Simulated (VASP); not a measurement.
# YIn (P4/mmm) in VASP: a series of runs, part 2 of 3

VASP 6.6.1.

### 3 Single point, r2SCAN (strain -0.0150 x Voigt [0, 1, 0, 0, 0, 0])

The input, POSCAR:

```
YIn
1.0
    3.8100000000      0.0000000000      0.0000000000
    0.0000000000      3.7528500000      0.0000000000
    0.0000000000      0.0000000000      3.8100000000
Y In
1 1
Direct
    0.5000000000      0.5000000000      0.5000000000
    0.0000000000      0.0000000000      0.0000000000
```

The input, INCAR.step1:

```
PREC     = Accurate       # precision mode
ENCUT    = 520            # plane-wave cutoff, eV
ISMEAR   = 0              # smearing method
SIGMA    = 0.15           # smearing width, eV
LREAL    = F              # projectors in reciprocal space
LASPH    = T              # aspherical terms in the spheres
NELM     = 100            # most SCF steps
NBANDS   = 19             # bands
GGA      = PE             # functional
ALGO     = Normal         # electronic algorithm
EDIFF    = 1E-4           # SCF threshold, eV
LWAVE    = T              # write WAVECAR
LCHARG   = F              # write CHGCAR
```

The input, INCAR.step2:

```
PREC     = Accurate       # precision mode
ENCUT    = 520            # plane-wave cutoff, eV
EDIFF    = 1E-6           # SCF threshold, eV
ISMEAR   = 0              # smearing method
SIGMA    = 0.15           # smearing width, eV
LREAL    = F              # projectors in reciprocal space
LASPH    = T              # aspherical terms in the spheres
NELM     = 100            # most SCF steps
ALGO     = Normal         # electronic algorithm
ISIF     = 2              # what is computed and relaxed
LWAVE    = F              # write WAVECAR
LCHARG   = T              # write CHGCAR
METAGGA  = R2SCAN         # meta-GGA
LMIXTAU  = T            
LELF     = T              # ELF
LVHAR    = T            
NBANDS   = 19             # bands
ISTART   = 1
```

The input, KPOINTS:

```
regular mesh
0
Gamma
  12 12 12
```

Potentials or basis: VASP PAW PBE potentials, release 64 (Y_sv, In_d).

Run with:

```bash
$ cat potpaw_PBE.64/Y_sv/POTCAR potpaw_PBE.64/In_d/POTCAR > POTCAR
$ cp INCAR.step1 INCAR
$ mpirun -np 1 vasp_std > vasp.out
$ cp INCAR.step2 INCAR
$ mpirun -np 1 vasp_std > vasp.out
```

OUTCAR:

```text
PREC = Accurate
   ENCUT = 520
   EDIFF = 1E-6
   ISMEAR = 0
   LREAL = F
   LASPH = T
   NELM = 100
   ISIF = 2
   METAGGA = R2SCAN
   ISTART = 1

 ion  position               nearest neighbor table
   1  0.500  0.500  0.500-   2 3.28   2 3.28   2 3.28   2 3.28   2 3.28   2 3.28   2 3.28   2 3.28

   2  0.000  0.000  0.000-   1 3.28   1 3.28   1 3.28   1 3.28   1 3.28   1 3.28   1 3.28   1 3.28

  LATTYP: Found a simple tetragonal cell.
 ALAT       =     3.8100000000
 C/A-ratio  =     0.9850000000

  Lattice vectors:

 A1 = (  -3.8100000000,   0.0000000000,   0.0000000000)
 A2 = (   0.0000000000,   0.0000000000,   3.8100000000)
 A3 = (   0.0000000000,   3.7528500000,   0.0000000000)

Analysis of symmetry for initial positions (statically):
=====================================================================
 Subroutine PRICEL returns:
 Original cell was already a primitive cell.

 Routine SETGRP: Setting up the symmetry group for a
 simple tetragonal supercell.

 Subroutine GETGRP returns: Found 16 space group operations
 (whereof 16 operations were pure point group operations)
 out of a pool of 16 trial point group operations.

The static configuration has the point symmetry D_4h.

Analysis of symmetry for dynamics (positions and initial velocities):
=====================================================================
 Subroutine PRICEL returns:
 Original cell was already a primitive cell.

 Routine SETGRP: Setting up the symmetry group for a
 simple tetragonal supercell.

 Subroutine GETGRP returns: Found 16 space group operations
 (whereof 16 operations were pure point group operations)
 out of a pool of 16 trial point group operations.

The dynamic configuration has the point symmetry D_4h.

[... 110 lines left out ...]
   NUPDOWN=      -1.0000    fix difference up-down
   EMIN   =  10.00;   EMAX   =-10.00  energy-range for DOS
   EFERMI =   0.00;   METHOD = LEGACY
   ISMEAR =     0;   SIGMA  =   0.15  broadening in eV -4-tet -1-fermi 0-gaus
   EFERMI_NEDOS =   21; number of points for ismear=-14 and -15
   IALGO  =     38    algorithm
   IMIX   =      4    mixing-type and parameters
     AMIX     =   0.40;   BMIX     =  1.00
     AMIX_MAG =   1.60;   BMIX_MAG =  1.00
  volume/ion in A,a.u.               =      27.24       183.81
  Fermi-wavevector in a.u.,A,eV,Ry     =   1.245685  2.354003 21.112579  1.551731
  Thomas-Fermi vector in A             =   2.379896
   LORBIT       =      0    0 simple, 1 ext, 2 COOP (PROOUT), +10 PAW based schemes
   METAGGA = R2SCAN    functional components
   LHFCALC =     F    Hartree Fock is set to
   AEXX    =    0.0000 exact exchange contribution
   IVDW    =     0    specifies the selected vdW correction
   LEPSILON=     F    determine dielectric tensor
   LRPA    =     F    only Hartree local field effects (RPA)
 non-spin polarized calculation
 Gauss-broadening in eV      SIGMA  =   0.15
  energy-cutoff  :      520.00
  volume of cell :       54.48
 maximum number of plane-waves:      1484
   NGX = 15   NGY = 13   NGZ = 15

 number of electron      23.9999990 magnetization

 Free energy of the ion-electron system (eV)
  ---------------------------------------------------
  ext. energy  EPLUGINS =         0.00000000
  ---------------------------------------------------
  free energy    TOTEN  =       -44.09071880 eV

  energy without entropy =      -44.07993041  energy(sigma->0) =      -44.08532461

 E-fermi :   5.8873     XC(G=0): -10.9166

 val. band max:        5.8767445414   @ k =   0.5000   0.0833   0.4167
 cond. band min:       5.8889116268   @ k =   0.0833   0.3333   0.0000
 fundamental gap:      0.0121670854
 Fermi energy:         5.8873395923

 k-point     1 :       0.0000    0.0000    0.0000
  band No.  band energies     occupation
      1     -38.8516      2.00000
      2     -18.1104      2.00000
      3     -18.1104      2.00000
      4     -18.0913      2.00000
      5      -9.1112      2.00000
      6      -9.1025      2.00000
[... 505 lines left out ...]
      6      -9.0439      2.00000
[... 11 lines left out ...]
     18      12.2827      0.00000
     19      13.9963      0.00000

 [... further k-points ...]

------------------------ aborting loop because EDIFF is reached ----------------------------------------

  FORCE on cell =-STRESS in cart. coord.  units (eV):
  Direction    XX          YY          ZZ          XY          YZ          ZX
  --------------------------------------------------------------------------------------
  -------------------------------------------------------------------------------------
  Total       -0.5695180     -0.5021878     -0.5695180      0.0000000      0.0000000      0.0000000
  in kB      -16.7496940    -14.7694933    -16.7496940      0.0000000      0.0000000      0.0000000
  external PRESSURE =     -16.0896271 kB  Pullay stress =       0.0000000 kB

 VOLUME and BASIS-vectors are now :
 -----------------------------------------------------------------------------
  energy-cutoff  :      520.00
  volume of cell :       54.48
      direct lattice vectors                 reciprocal lattice vectors
     3.810000000  0.000000000  0.000000000     0.262467192  0.000000000  0.000000000
     0.000000000  3.752850000  0.000000000     0.000000000  0.266464154  0.000000000
     0.000000000  0.000000000  3.810000000     0.000000000  0.000000000  0.262467192

 POSITION                                       TOTAL-FORCE (eV/Angst)
 -----------------------------------------------------------------------------------
      1.90500      1.87643      1.90500         0.000000      0.000000      0.000000
      0.00000      0.00000      0.00000         0.000000      0.000000      0.000000
 -----------------------------------------------------------------------------------
    total drift:                               -0.000000      0.000000      0.000000

  FREE ENERGIE OF THE ION-ELECTRON SYSTEM (eV)
  ---------------------------------------------------
  free  energy   TOTEN  =       -44.0907188043 eV

  energy  without entropy=      -44.0799304119  energy(sigma->0) =      -44.08532461
```

It took 12 min on 1 thread of Intel Xeon 8259CL, shared host; peak memory 0.36 GiB.

What came out:

- Free energy: -44.0907 eV
- Pressure: -1.6 GPa
- Band gap on the k mesh: zero (bands 12 and 13 overlap by 2.95 eV)

Levels at points of the mesh, in eV from the Fermi level:
```
           k point  band 9  band 10  band 11  band 12  band 13  band 14  band 15  band 16
(0.00, 0.00, 0.00)  -14.90    -8.46    -0.32    -0.32     2.82     2.82     3.13     3.54
(0.50, 0.00, 0.00)  -14.86    -6.14    -4.35     0.17     0.61     0.83     3.69     4.58
(0.00, 0.50, 0.00)  -14.85    -6.03    -4.32     0.22     0.63     0.63     3.62     4.81
(0.50, 0.50, 0.00)  -14.78    -5.43    -1.81    -1.73    -0.35     2.19     2.24     4.76
(0.50, 0.00, 0.50)  -14.79    -5.53    -1.82    -1.82    -0.43     2.34     2.34     4.68
(0.50, 0.50, 0.50)  -14.78    -2.67    -2.66    -2.66    -2.66     3.63     3.63     3.66
```

Caveat: the cell differs from its parent crystal (strain -0.0150 x Voigt [0, 1, 0, 0, 0, 0]); the PAW data sets were made with another functional, which shifts forces and pressure a little; spin-orbit coupling is left out, which moves the levels of the heavy elements.

[end of part 2 of 3]
